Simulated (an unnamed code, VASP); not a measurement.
# SnO2 in two plane-wave programs, part 2 of 3

One calculation is typed for both programs; each brings its own data sets. How far apart do they land? The cell is taken from a series of runs on this material, whose earlier steps may have relaxed, scaled, displaced or heated it; both programs get it as it stands.

VASP 6.6.1 and the unnamed code.

So far: The structure; VASP: zone-centre phonons, LDA.

## 2. VASP: zone-centre phonons, LDA (continued)

Level of this step: LDA; plane waves and PAW (Sn_d, O) (VASP).

From OUTCAR (step 2):

```text
ion  position               nearest neighbor table
   1  0.500  0.500  0.500-   4 2.05   5 2.05   3 2.06   6 2.06   3 2.06   6 2.06   2 3.70   2 3.70
                             2 3.70   2 3.70   2 3.70   2 3.70   2 3.70   2 3.70
   2  0.000  0.000  0.000-   3 2.05   6 2.05   5 2.06   4 2.06   4 2.06   5 2.06   1 3.70   1 3.70
                             1 3.70   1 3.70   1 3.70   1 3.70   1 3.70   1 3.70
   3  0.306  0.306  0.000-   2 2.05   1 2.06   1 2.06
   4  0.806  0.194  0.500-   1 2.05   2 2.06   2 2.06
   5  0.194  0.806  0.500-   1 2.05   2 2.06   2 2.06
   6  0.694  0.694  0.000-   2 2.05   1 2.06   1 2.06

  LATTYP: Found a simple tetragonal cell.
 ALAT       =     4.7239990093
 C/A-ratio  =     0.6764001997

 Subroutine GETGRP returns: Found 16 space group operations
 (whereof  8 operations were pure point group operations)

The static configuration has the point symmetry D_2h.
 The point group associated with its full space group is D_4h.

 Found     30 irreducible k-points:

   k-points           NKPTS =     30   k-points in BZ     NKDIM =     30   number of bands    NBANDS=     32

   dimension x,y,z NGX =    40 NGY =   40 NGZ =   28
   dimension x,y,z NGXF=    80 NGYF=   80 NGZF=   56

   ENCUT  =  600.0 eV  44.10 Ry    6.64 a.u.   9.44  9.44  6.38*2*pi/ulx,y,z

   NELECT =      52.0000    total number of electrons

 k-points in reciprocal lattice and weights: Automatic mesh
   0.00000000  0.00000000  0.00000000       0.008
   0.25000000  0.00000000  0.00000000       0.031
   0.50000000  0.00000000  0.00000000       0.016
   0.25000000  0.25000000  0.00000000       0.031
   0.50000000  0.25000000  0.00000000       0.031
   0.50000000  0.50000000  0.00000000       0.008
   0.00000000  0.00000000  0.12500000       0.016
   0.25000000  0.00000000  0.12500000       0.062
   0.50000000  0.00000000  0.12500000       0.031
[...]
0.50000000  0.25000000  0.50000000       0.031
   0.50000000  0.50000000  0.50000000       0.008

 average (electrostatic) potential at core
       1 -99.1679       2 -99.1679       3 -68.9598       4 -68.9598       5 -68.9598
       6 -68.9598

  Total        0.0561998      0.0561998      0.0532470     -0.0000000      0.0000000      0.0000000
  in kB        1.2627353      1.2627353      1.1963900     -0.0000000      0.0000000      0.0000000
  external PRESSURE =       1.2406202 kB  Pullay stress =       0.0000000 kB

[...]
2    -0.69720    -2.03535     0.00000
    3     0.00000     0.00000    -2.23165

 Eigenvectors and eigenvalues of the dynamical matrix
 ----------------------------------------------------

   1 f  =   22.757795 THz   142.991445 2PiTHz  759.118339 cm-1    94.118636 meV
             X         Y         Z           dx          dy          dz
      2.362000  2.362000  1.597657     0.000000    0.000000   -0.000000
      0.000000  0.000000  0.000000     0.000000    0.000000   -0.000000
      1.446540  1.446540  0.000000    -0.353553   -0.353553   -0.000000
      3.808540  0.915459  1.597657     0.353553   -0.353553   -0.000000
      0.915459  3.808540  1.597657    -0.353553    0.353553   -0.000000
      3.277459  3.277459  0.000000     0.353553    0.353553   -0.000000

   2 f  =   18.894987 THz   118.720702 2PiTHz  630.268911 cm-1    78.143350 meV
             X         Y         Z           dx          dy          dz
      2.362000  2.362000  1.597657     0.000000    0.000000    0.000000
      0.000000  0.000000  0.000000     0.000000    0.000000    0.000000
      1.446540  1.446540  0.000000     0.353553    0.353553    0.000000
      3.808540  0.915459  1.597657     0.353553   -0.353553   -0.000000
      0.915459  3.808540  1.597657    -0.353553    0.353553   -0.000000
      3.277459  3.277459  0.000000    -0.353553   -0.353553    0.000000

   3 f  =   18.037745 THz   113.334495 2PiTHz  601.674414 cm-1    74.598086 meV
             X         Y         Z           dx          dy          dz
      2.362000  2.362000  1.597657    -0.197531   -0.058919   -0.000000
      0.000000  0.000000  0.000000    -0.188564    0.003040   -0.000000
      1.446540  1.446540  0.000000     0.320031    0.433914   -0.000000
      3.808540  0.915459  1.597657     0.205438   -0.357864   -0.000000
      0.915459  3.808540  1.597657     0.205438   -0.357864    0.000000
      3.277459  3.277459  0.000000     0.320031    0.433914   -0.000000

   4 f  =   18.037745 THz   113.334495 2PiTHz  601.674414 cm-1    74.598086 meV
             X         Y         Z           dx          dy          dz
      2.362000  2.362000  1.597657     0.003040    0.188564    0.000000
      0.000000  0.000000  0.000000    -0.058919    0.197531    0.000000
      1.446540  1.446540  0.000000    -0.357864   -0.205438    0.000000
      3.808540  0.915459  1.597657     0.433914   -0.320031   -0.000000
      0.915459  3.808540  1.597657     0.433914   -0.320031    0.000000
      3.277459  3.277459  0.000000    -0.357864   -0.205438    0.000000

   5 f  =   16.889862 THz   106.122132 2PiTHz  563.385151 cm-1    69.850825 meV
             X         Y         Z           dx          dy          dz
      2.362000  2.362000  1.597657    -0.000000   -0.000000   -0.207052
      0.000000  0.000000  0.000000    -0.000000   -0.000000    0.207052
      1.446540  1.446540  0.000000     0.000000    0.000000    0.478084
      3.808540  0.915459  1.597657    -0.000000    0.000000   -0.478084
      0.915459  3.808540  1.597657    -0.000000   -0.000000   -0.478084
      3.277459  3.277459  0.000000     0.000000    0.000000    0.478084

   6 f  =   14.108625 THz    88.647107 2PiTHz  470.613085 cm-1    58.348560 meV
             X         Y         Z           dx          dy          dz
      2.362000  2.362000  1.597657    -0.000000    0.000000    0.000000
      0.000000  0.000000  0.000000     0.000000   -0.000000    0.000000
      1.446540  1.446540  0.000000     0.000000   -0.000000   -0.157194
      3.808540  0.915459  1.597657    -0.000000    0.000000   -0.689413
      0.915459  3.808540  1.597657    -0.000000    0.000000    0.689413
      3.277459  3.277459  0.000000    -0.000000   -0.000000    0.157194

   7 f  =   14.108625 THz    88.647107 2PiTHz  470.613085 cm-1    58.348560 meV
             X         Y         Z           dx          dy          dz
      2.362000  2.362000  1.597657     0.000000   -0.000000    0.000000
      0.000000  0.000000  0.000000    -0.000000    0.000000    0.000000
      1.446540  1.446540  0.000000    -0.000000    0.000000   -0.689413
      3.808540  0.915459  1.597657     0.000000   -0.000000    0.157194
      0.915459  3.808540  1.597657     0.000000   -0.000000   -0.157194
      3.277459  3.277459  0.000000     0.000000   -0.000000    0.689413

   8 f  =   13.947601 THz    87.635363 2PiTHz  465.241900 cm-1    57.682618 meV
             X         Y         Z           dx          dy          dz
      2.362000  2.362000  1.597657     0.000000    0.000000   -0.326039
      0.000000  0.000000  0.000000     0.000000    0.000000   -0.326039
      1.446540  1.446540  0.000000    -0.000000    0.000000    0.443677
      3.808540  0.915459  1.597657     0.000000    0.000000    0.443677
      0.915459  3.808540  1.597657    -0.000000   -0.000000    0.443677
      3.277459  3.277459  0.000000     0.000000   -0.000000    0.443677

   9 f  =   10.483474 THz    65.869607 2PiTHz  349.691039 cm-1    43.356144 meV
             X         Y         Z           dx          dy          dz
      2.362000  2.362000  1.597657     0.000000    0.000000    0.000000
      0.000000  0.000000  0.000000    -0.000000    0.000000    0.000000
      1.446540  1.446540  0.000000     0.353553   -0.353553    0.000000
      3.808540  0.915459  1.597657    -0.353553   -0.353553   -0.000000
      0.915459  3.808540  1.597657     0.353553    0.353553    0.000000
      3.277459  3.277459  0.000000    -0.353553    0.353553    0.000000

  10 f  =    8.465419 THz    53.189796 2PiTHz  282.375979 cm-1    35.010144 meV
             X         Y         Z           dx          dy          dz
      2.362000  2.362000  1.597657    -0.408666   -0.419292    0.000000
      0.000000  0.000000  0.000000     0.533829    0.542007   -0.000000
      1.446540  1.446540  0.000000    -0.033141   -0.030447   -0.000000
      3.808540  0.915459  1.597657    -0.136688   -0.136059   -0.000000
      0.915459  3.808540  1.597657    -0.136688   -0.136059    0.000000
      3.277459  3.277459  0.000000    -0.033141   -0.030447    0.000000

  11 f  =    8.465419 THz    53.189796 2PiTHz  282.375979 cm-1    35.010144 meV
             X         Y         Z           dx          dy          dz
      2.362000  2.362000  1.597657    -0.542007    0.533829   -0.000000
      0.000000  0.000000  0.000000     0.419292   -0.408666   -0.000000
      1.446540  1.446540  0.000000     0.136059   -0.136688   -0.000000
      3.808540  0.915459  1.597657     0.030447   -0.033141    0.000000
      0.915459  3.808540  1.597657     0.030447   -0.033141   -0.000000
      3.277459  3.277459  0.000000     0.136059   -0.136688   -0.000000

  12 f  =    6.723486 THz    42.244911 2PiTHz  224.271363 cm-1    27.806093 meV
             X         Y         Z           dx          dy          dz
      2.362000  2.362000  1.597657    -0.270291   -0.293534    0.000000
      0.000000  0.000000  0.000000     0.144069   -0.184012   -0.000000
      1.446540  1.446540  0.000000    -0.195543    0.249292    0.000000
      3.808540  0.915459  1.597657     0.366599    0.397874    0.000000
      0.915459  3.808540  1.597657     0.366599    0.397874   -0.000000
      3.277459  3.277459  0.000000    -0.195543    0.249292    0.000000

  13 f  =    6.723486 THz    42.244911 2PiTHz  224.271363 cm-1    27.806093 meV
             X         Y         Z           dx          dy          dz
      2.362000  2.362000  1.597657    -0.184012   -0.144069   -0.000000
      0.000000  0.000000  0.000000    -0.293534    0.270291    0.000000
      1.446540  1.446540  0.000000     0.397874   -0.366599   -0.000000
      3.808540  0.915459  1.597657     0.249292    0.195543   -0.000000
      0.915459  3.808540  1.597657     0.249292    0.195543    0.000000
      3.277459  3.277459  0.000000     0.397874   -0.366599   -0.000000
    [... 43 further lines ...]
      0.915459  3.808540  1.597657     0.092470   -0.211360    0.000000
      3.277459  3.277459  0.000000     0.093217   -0.211688    0.000000

 MACROSCOPIC STATIC DIELECTRIC TENSOR IONIC CONTRIBUTION
 ------------------------------------------------------
           8.297216    -0.000000     0.000000
          -0.000000     8.297216     0.000000
           0.000000     0.000000     5.035675
 ------------------------------------------------------

 ELASTIC MODULI CONTR FROM IONIC RELAXATION (kBar)
 Direction    XX          YY          ZZ          XY          YZ          ZX
 --------------------------------------------------------------------------------
 XX         -59.5634     45.6493    -38.7938     -0.0000      0.0000     -0.0000
 YY          45.6493    -59.5634    -38.7938      0.0000     -0.0000      0.0000
 ZZ         -38.7938    -38.7938   -216.3209     -0.0000     -0.0000      0.0000
 XY          -0.0000      0.0000     -0.0000    -21.9438      0.0000      0.0000
 YZ           0.0000     -0.0000     -0.0000      0.0000   -199.4647      0.0000
 ZX          -0.0000      0.0000      0.0000      0.0000      0.0000   -242.2453
 --------------------------------------------------------------------------------

 PIEZOELECTRIC TENSOR IONIC CONTR  for field in x, y, z        (C/m^2)
          XX          YY          ZZ          XY          YZ          ZX
  --------------------------------------------------------------------------------
  x    -0.00000     0.00000     0.00000     0.00000    -0.00000    -0.00000
  y     0.00000    -0.00000     0.00000    -0.00000    -0.00000     0.00000
  z     0.00000    -0.00000    -0.00000     0.00000    -0.00000    -0.00000
```

The dielectric response converges more slowly with the mesh than energies do, so tensor and charges may still move on a finer one.

(Continued in part 3 of 3.)

[Lines on the potential files, build, host, timing and source positions are cut from VASP's logs without a mark.]

[Logs are printed without paths, hosts, clocks, repeated set-up lines and the standing remarks that a program may print on its own settings, such as how far it seeks lower states.]

[Hosts, paths, dates, database ids (printed as entryN), source tags and the programs' standing remarks are cut or masked in the printed files.]

[VASP runs that did not converge can be left out without a line of their own.]
